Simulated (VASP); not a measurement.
# Be3Pd (I4/mmm) in VASP: a series of runs

Be3Pd is run at these levels: r2SCAN; tasks: single point.

All numbers are computed with VASP 6.6.1; they aren't measurements. Logs are shortened: lines on timing, memory, paths and dates and some standing lists are left out, and cuts for length are marked.

### Step 1. The cell of the first run

Symmetry: I4/mmm, No. 139, tetragonal system. The conventional cell has a = 3.402 Å, b = 3.402 Å, c = 7.379 Å, α = 90.00°, β = 90.00°, γ = 90.00°. Be (site symmetry -4m2) has 8 Be at 2.41 to 2.51 Å and 4 Pd at 2.51 Å within 3.2 Å. Within 3.2 Å of Be (site symmetry 4/mmm) lie 4 Pd at 2.41 Å and 8 Be at 2.51 Å. Pd (site symmetry 4/mmm) has 12 Be at 2.41 to 2.51 Å within 3.2 Å.

### Step 2. Single point, r2SCAN

POSCAR reads:

```
Be3Pd
1.0
   -1.7008212440      1.7008212440      3.6896012738
    1.7008212440     -1.7008212440      3.6896012738
    1.7008212440      1.7008212440     -3.6896012738
Be Pd
3 1
Direct
    0.7500000000      0.2500000000      0.5000000000
    0.2500000000      0.7500000000      0.5000000000
    0.5000000000      0.5000000000      0.0000000000
    0.0000000000      0.0000000000      0.0000000000
```

INCAR.step1 reads:

```
ALGO = Normal
EDIFF = 1E-4
ENCUT = 520
GGA = PE
ISMEAR = 1
LASPH = T
LCHARG = F
LREAL = F
LWAVE = T
NBANDS = 16
NELM = 60
PREC = Accurate
SIGMA = 0.1
```

INCAR.step2 reads:

```
ALGO = Normal
EDIFF = 1E-6
ENCUT = 520
ISIF = 2
ISMEAR = 1
ISTART = 1
LASPH = T
LCHARG = F
LMIXTAU = T
LREAL = F
LWAVE = F
METAGGA = R2SCAN
NBANDS = 16
NELM = 60
PREC = Accurate
SIGMA = 0.1
```

KPOINTS reads:

```
k-points
0
Gamma
  10 10 10
```

Potentials or basis: VASP PAW PBE potentials, release 64 (Be, Pd).

On the command line:

```console
$ cat potpaw_PBE.64/Be/POTCAR potpaw_PBE.64/Pd/POTCAR > POTCAR
$ cp INCAR.step1 INCAR
$ mpirun -np 1 vasp_std > vasp.out
$ cp INCAR.step2 INCAR
$ mpirun -np 1 vasp_std > vasp.out
```

OUTCAR:

```text
EDIFF = 1E-6
   ENCUT = 520
   ISIF = 2
   ISMEAR = 1
   ISTART = 1
   LASPH = T
   LREAL = F
   METAGGA = R2SCAN
   NELM = 60
   PREC = Accurate

 ion  position               nearest neighbor table
   1  0.750  0.250  0.500-   4 2.51   4 2.51   4 2.51   4 2.51
   2  0.250  0.750  0.500-   4 2.51   4 2.51   4 2.51   4 2.51
   3  0.500  0.500  0.000-   4 2.41   4 2.41   4 2.41   4 2.41
   4  0.000  0.000  0.000-   3 2.41   3 2.41   3 2.41   3 2.41   1 2.51   1 2.51   2 2.51   2 2.51
                             2 2.51   1 2.51   2 2.51   1 2.51

  LATTYP: Found a body centered tetragonal cell.
 ALAT       =     3.4016424880
 C/A-ratio  =     2.1693057320

  Lattice vectors:

 A1 = (  -1.7008212440,   1.7008212440,   3.6896012738)
 A2 = (   1.7008212440,  -1.7008212440,   3.6896012738)
 A3 = (   1.7008212440,   1.7008212440,  -3.6896012738)

Analysis of symmetry for initial positions (statically):
=====================================================================
 Subroutine PRICEL returns:
 Original cell was already a primitive cell.

 Routine SETGRP: Setting up the symmetry group for a
 body centered tetragonal supercell.

 Subroutine GETGRP returns: Found 16 space group operations
 (whereof 16 operations were pure point group operations)
 out of a pool of 16 trial point group operations.

The static configuration has the point symmetry D_4h.

Analysis of symmetry for dynamics (positions and initial velocities):
=====================================================================
 Subroutine PRICEL returns:
 Original cell was already a primitive cell.

 Routine SETGRP: Setting up the symmetry group for a
 body centered tetragonal supercell.

 Subroutine GETGRP returns: Found 16 space group operations
 (whereof 16 operations were pure point group operations)
 out of a pool of 16 trial point group operations.

The dynamic configuration has the point symmetry D_4h.

 Subroutine INISYM returns: Found 16 space group operations
 (whereof 16 operations are pure point group operations),
 and found     1 'primitive' translations

----------------------------------------------------------------------------------------

                                     Primitive cell

  volume of cell :      42.6930

  direct lattice vectors                    reciprocal lattice vectors
    -1.700821244  1.700821244  3.689601274     0.000000000  0.293975632  0.135515998
     1.700821244 -1.700821244  3.689601274     0.293975632  0.000000000  0.135515998
     1.700821244  1.700821244 -3.689601274     0.293975632  0.293975632  0.000000000

  length of vectors
     4.404400455  4.404400455  4.404400455     0.323707056  0.323707056  0.415744326

  position of ions in fractional coordinates (direct lattice)
     0.750000000  0.250000000  0.500000000
     0.250000000  0.750000000  0.500000000
     0.500000000  0.500000000  0.000000000
     0.000000000  0.000000000  0.000000000

  ion indices of the primitive-cell ions
   primitive index   ion index
                 1           1
                 2           2
                 3           3
                 4           4

----------------------------------------------------------------------------------------

 KPOINTS: k-points

Automatic generation of k-mesh.
 Grid dimensions read from file:
 generate k-points for:   10   10   10

 Generating k-lattice:

  Cartesian coordinates                     Fractional coordinates (reciprocal lattice)
     0.000000000  0.029397563  0.013551600     0.100000000 -0.000000000  0.000000000
     0.029397563  0.000000000  0.013551600    -0.000000000  0.100000000  0.000000000
     0.029397563  0.029397563  0.000000000     0.000000000  0.000000000  0.100000000

  Length of vectors
     0.032370706  0.032370706  0.041574433

  Shift w.r.t. Gamma in fractional coordinates (k-lattice)
     0.000000000  0.000000000  0.000000000

 Subroutine IBZKPT returns following result:
 ===========================================

 Found    102 irreducible k-points:

 Following reciprocal coordinates:
            Coordinates               Weight
  0.000000  0.000000  0.000000      1.000000
  0.100000 -0.000000  0.000000      8.000000
  0.200000 -0.000000  0.000000      8.000000
  0.300000  0.000000  0.000000      8.000000
  0.400000 -0.000000  0.000000      8.000000
  0.500000  0.000000 -0.000000      4.000000
[... 16 lines left out ...]
  0.300000  0.300000  0.000000      8.000000
  0.400000  0.300000  0.000000     16.000000
 [... further k-points ...]
   k-points           NKPTS =    102   k-points in BZ     NKDIM =    102   number of bands    NBANDS=     16
   number of dos      NEDOS =    301   number of ions     NIONS =      4
   total plane-waves  NPLWV =  46656
   dimension x,y,z NGX =    36 NGY =   36 NGZ =   36
   dimension x,y,z NGXF=    72 NGYF=   72 NGZF=   72
   ions per type =               3   1
   NGX,Y,Z   is equivalent  to a cutoff of  13.59, 13.59, 13.59 a.u.
   NGXF,Y,Z  is equivalent  to a cutoff of  27.18, 27.18, 27.18 a.u.
 SYSTEM =  unknown system
   PREC   = accura    normal or accurate (medium, high low for compatibility)
   ISTART =      1    job   : 0-new  1-cont  2-samecut
   ICHARG =      0    charge: 1-file 2-atom 10-const
   ISPIN  =      1    spin polarized calculation?
   LNONCOLLINEAR =      F non collinear calculations
   LSORBIT =      F    spin-orbit coupling
   LASPH  =      T    aspherical Exc in radial PAW
   ENCUT  =  520.0 eV  38.22 Ry    6.18 a.u.   8.19  8.19  8.19*2*pi/ulx,y,z
   NELM   =     60;   NELMIN=  2; NELMDL=  0     # of ELM steps
   EDIFF  = 0.1E-05   stopping-criterion for ELM
   LREAL  =      F    real-space projection
   EDIFFG = 0.1E-04   stopping-criterion for IOM
   NSW    =      0    number of steps for IOM
   IBRION =     -1    ionic relax: 0-MD 1-quasi-New 2-CG
   NFREE  =      0    steps in history (QN), initial steepest desc. (CG)
   ISIF   =      2    stress and relaxation
   ISYM   =      2    0-nonsym 1-usesym 2-fastsym
   POTIM  = 0.5000    time-step for ionic-motion
   TEBEG  =    0.0;   TEEND  =   0.0 temperature during run
   PSTRESS=    0.0 pullay stress
   NELECT =      16.0000    total number of electrons
   NUPDOWN=      -1.0000    fix difference up-down
   EMIN   =  10.00;   EMAX   =-10.00  energy-range for DOS
   EFERMI =   0.00;   METHOD = LEGACY
   ISMEAR =     1;   SIGMA  =   0.10  broadening in eV -4-tet -1-fermi 0-gaus
   EFERMI_NEDOS =   21; number of points for ismear=-14 and -15
   IALGO  =     38    algorithm
   IMIX   =      4    mixing-type and parameters
     AMIX     =   0.40;   BMIX     =  1.00
     AMIX_MAG =   1.60;   BMIX_MAG =  1.00
  volume/ion in A,a.u.               =      10.67        72.03
  Fermi-wavevector in a.u.,A,eV,Ry     =   1.180309  2.230462 18.954691  1.393131
  Thomas-Fermi vector in A             =   2.316604
   LORBIT       =      0    0 simple, 1 ext, 2 COOP (PROOUT), +10 PAW based schemes
   METAGGA = R2SCAN    functional components
   LHFCALC =     F    Hartree Fock is set to
   AEXX    =    0.0000 exact exchange contribution
   IVDW    =     0    specifies the selected vdW correction
   LEPSILON=     F    determine dielectric tensor
   LRPA    =     F    only Hartree local field effects (RPA)
 non-spin polarized calculation
 Methfessel and Paxton  Order N= 1 SIGMA  =   0.10
  energy-cutoff  :      520.00
  volume of cell :       42.69
 maximum number of plane-waves:      1170
 NGX is ok and might be reduce to    36
   NGX = 17   NGY = 17   NGZ = 17

 number of electron      16.0000000 magnetization

 Free energy of the ion-electron system (eV)
  ---------------------------------------------------
  ext. energy  EPLUGINS =         0.00000000
  ---------------------------------------------------
  free energy    TOTEN  =       -37.12185897 eV

  energy without entropy =      -37.12282188  energy(sigma->0) =      -37.12217994

 E-fermi :   7.2764     XC(G=0): -12.0376

 val. band max:        7.2008212840   @ k =  -0.3000  -0.3000   0.1000
 cond. band min:       7.2905885740   @ k =  -0.2000   0.2000   0.0000
 fundamental gap:      0.0897672900
 Fermi energy:         7.2764436139

 k-point     1 :       0.0000    0.0000    0.0000
  band No.  band energies     occupation
      1      -2.9437      2.00000
      2       2.2195      2.00000
      3       2.4979      2.00000
      4       2.9441      2.00000
      5       2.9441      2.00000
      6       3.8295      2.00000
[... 8 lines left out ...]
     15      15.4713      0.00000
     16      19.1462      0.00000

 k-point     2 :       0.1000   -0.0000    0.0000
  band No.  band energies     occupation
      1      -2.7922      2.00000
      2       2.2401      2.00000
      3       2.4739      2.00000
      4       2.7713      2.00000
      5       2.9942      2.00000
      6       3.7014      2.00000
[... 8 lines left out ...]
     15      15.6538      0.00000
     16      18.3867      0.00000

 k-point     3 :       0.2000   -0.0000    0.0000
  band No.  band energies     occupation
      1      -2.3462      2.00000
      2       2.0806      2.00000
      3       2.2456      2.00000
      4       2.8517      2.00000
      5       3.1081      2.00000
      6       3.4186      2.00000
[... 8 lines left out ...]
     15      16.9203      0.00000
     16      17.1754      0.00000

 k-point     4 :       0.3000    0.0000    0.0000
  band No.  band energies     occupation
      1      -1.6365      2.00000
      2       1.6173      2.00000
      3       2.1038      2.00000
      4       2.9916      2.00000
      5       3.1686      2.00000
      6       3.3824      2.00000
[... 8 lines left out ...]
     15      16.3374      0.00000
     16      18.8560      0.00000
[... 324 lines left out ...]
 k-point    22 :      -0.2000    0.2000    0.0000
  band No.  band energies     occupation
      1      -1.9666      2.00000
      2       2.3510      2.00000
      3       2.5046      2.00000
      4       2.5694      2.00000
      5       2.7726      2.00000
      6       3.0349      2.00000
[... 8 lines left out ...]
     15      17.3208      0.00000
     16      18.2309      0.00000

 k-point    23 :       0.3000    0.3000    0.0000
  band No.  band energies     occupation
      1      -0.0747      2.00000
      2       1.4350      2.00000
      3       2.5028      2.00000
      4       2.5878      2.00000
      5       3.0181      2.00000
      6       3.2653      2.00000
[... 8 lines left out ...]
     15      18.0373      0.00000
     16      19.0549      0.00000

 k-point    24 :       0.4000    0.3000    0.0000
  band No.  band energies     occupation
      1       0.6918      2.00000
      2       1.0823      2.00000
      3       2.4585      2.00000
      4       2.7449      2.00000
      5       3.0879      2.00000
      6       3.3430      2.00000
[... 8 lines left out ...]
     15      19.1632      0.00000
     16      19.5848      0.00000

 [... further k-points ...]

------------------------ aborting loop because EDIFF is reached ----------------------------------------

  FORCE on cell =-STRESS in cart. coord.  units (eV):
  Direction    XX          YY          ZZ          XY          YZ          ZX
  --------------------------------------------------------------------------------------
  -------------------------------------------------------------------------------------
  Total       -2.9176897     -2.9176897     -2.9298940      0.0000000     -0.0000000      0.0000000
  in kB     -109.4946545   -109.4946545   -109.9526534      0.0000000     -0.0000000      0.0000000
  external PRESSURE =    -109.6473208 kB  Pullay stress =       0.0000000 kB

 VOLUME and BASIS-vectors are now :
 -----------------------------------------------------------------------------
  energy-cutoff  :      520.00
  volume of cell :       42.69
      direct lattice vectors                 reciprocal lattice vectors
    -1.700821244  1.700821244  3.689601274     0.000000000  0.293975632  0.135515998
     1.700821244 -1.700821244  3.689601274     0.293975632  0.000000000  0.135515998
     1.700821244  1.700821244 -3.689601274     0.293975632  0.293975632  0.000000000

 POSITION                                       TOTAL-FORCE (eV/Angst)
 -----------------------------------------------------------------------------------
      0.00000      1.70082      1.84480        -0.000000      0.000000     -0.000000
      1.70082      0.00000      1.84480         0.000000     -0.000000      0.000000
      0.00000      0.00000      3.68960         0.000000      0.000000      0.000000
      0.00000      0.00000      0.00000         0.000000      0.000000      0.000000
 -----------------------------------------------------------------------------------
    total drift:                               -0.000000      0.000000      0.000000

  FREE ENERGIE OF THE ION-ELECTRON SYSTEM (eV)
  ---------------------------------------------------
  free  energy   TOTEN  =       -37.1218589750 eV

  energy  without entropy=      -37.1228218837  energy(sigma->0) =      -37.12217994
```

Run time: 2.6 min. Hardware: 1 thread of Intel Xeon 6975P-C (Granite Rapids), shared host; peak memory 0.25 GiB.

What came out:

| Property | Result |
| --- | --- |
| Free energy | -37.1219 eV |
| Pressure | -11.0 GPa |
| Band gap on the k mesh | zero (bands 8 and 9 overlap by 5.03 eV) |

Caveat: the cell stands under tension; the PAW data sets were made with another functional, which shifts forces and pressure a little.

### Step 3. Single point, r2SCAN

This run uses another cell than the first one, of 10.92 Å³/atom.

POSCAR reads:

```
Be3Pd
1.0
   -1.7139049985      1.7139049985      3.7179839374
    1.7139049985     -1.7139049985      3.7179839374
    1.7139049985      1.7139049985     -3.7179839374
Be Pd
3 1
Direct
    0.7500000000      0.2500000000      0.5000000000
    0.2500000000      0.7500000000      0.5000000000
    0.5000000000      0.5000000000      0.0000000000
    0.0000000000      0.0000000000      0.0000000000
```

INCAR.step1 reads:

```
SYSTEM = Be3Pd
PREC     = Accurate       ! precision mode
ENCUT    = 520            ! plane-wave cutoff, eV
ISMEAR   = 1              ! smearing method
SIGMA    = 0.1            ! smearing width, eV
LREAL    = .False.        ! projectors in reciprocal space
LASPH    = .True.         ! aspherical terms in the spheres
NELM     = 100            ! most SCF steps
NBANDS   = 16             ! bands
GGA      = PE             ! functional
ALGO     = Normal         ! electronic algorithm
EDIFF    = 1E-4           ! SCF threshold, eV
LWAVE    = .True.         ! write WAVECAR
LCHARG   = .False.        ! write CHGCAR
```

INCAR.step2 reads:

```
SYSTEM = Be3Pd
PREC     = Accurate       ! precision mode
ENCUT    = 520            ! plane-wave cutoff, eV
EDIFF    = 1E-6           ! SCF threshold, eV
ISMEAR   = 1              ! smearing method
SIGMA    = 0.1            ! smearing width, eV
LREAL    = .False.        ! projectors in reciprocal space
LASPH    = .True.         ! aspherical terms in the spheres
NELM     = 100            ! most SCF steps
ALGO     = Normal         ! electronic algorithm
ISIF     = 2              ! what is computed and relaxed
LWAVE    = .False.        ! write WAVECAR
LCHARG   = .False.        ! write CHGCAR
METAGGA  = R2SCAN         ! meta-GGA
LMIXTAU  = .True.       
NBANDS   = 16             ! bands
ISTART   = 1
```

KPOINTS reads:

```
Automatic mesh
0
Gamma
  10 10 10
  0 0 0
```

Potentials or basis: VASP PAW PBE potentials, release 64 (Be, Pd).

On the command line:

```console
$ cat potpaw_PBE.64/Be/POTCAR potpaw_PBE.64/Pd/POTCAR > POTCAR
$ cp INCAR.step1 INCAR
$ mpirun -np 1 vasp_std > vasp.out
$ cp INCAR.step2 INCAR
$ mpirun -np 1 vasp_std > vasp.out
```

Run time: 2.6 min. Hardware: 1 thread of Intel Xeon 6975P-C (Granite Rapids), shared host; peak memory 0.25 GiB.

It converged, with:

```
Free energy            : -37.0463 eV
Pressure               : -13.4 GPa
Band gap on the k mesh : zero (bands 8 and 9 overlap by 4.98 eV)
```

Levels at points of the mesh, in eV from the Fermi level:
| k point | band 6 | band 7 | band 8 | band 9 | band 10 | band 11 |
| --- | --- | --- | --- | --- | --- | --- |
| (0.00, 0.00, 0.00) | -3.38 | -1.68 | 3.49 | 3.49 | 3.94 | 3.94 |
| (0.50, 0.00, 0.00) | -3.62 | -2.34 | -0.96 | 1.32 | 4.41 | 5.46 |
| (0.50, 0.50, 0.00) | -3.29 | -2.71 | -2.46 | -1.15 | 3.33 | 3.34 |
| (0.50, 0.50, 0.50) | -3.49 | -3.34 | -0.14 | -0.14 | 6.42 | 7.89 |

Caveat: the cell stands under tension; the PAW data sets were made with another functional, which shifts forces and pressure a little.

The gap in the log of VASP goes by the Fermi energy; the results here count the filled bands.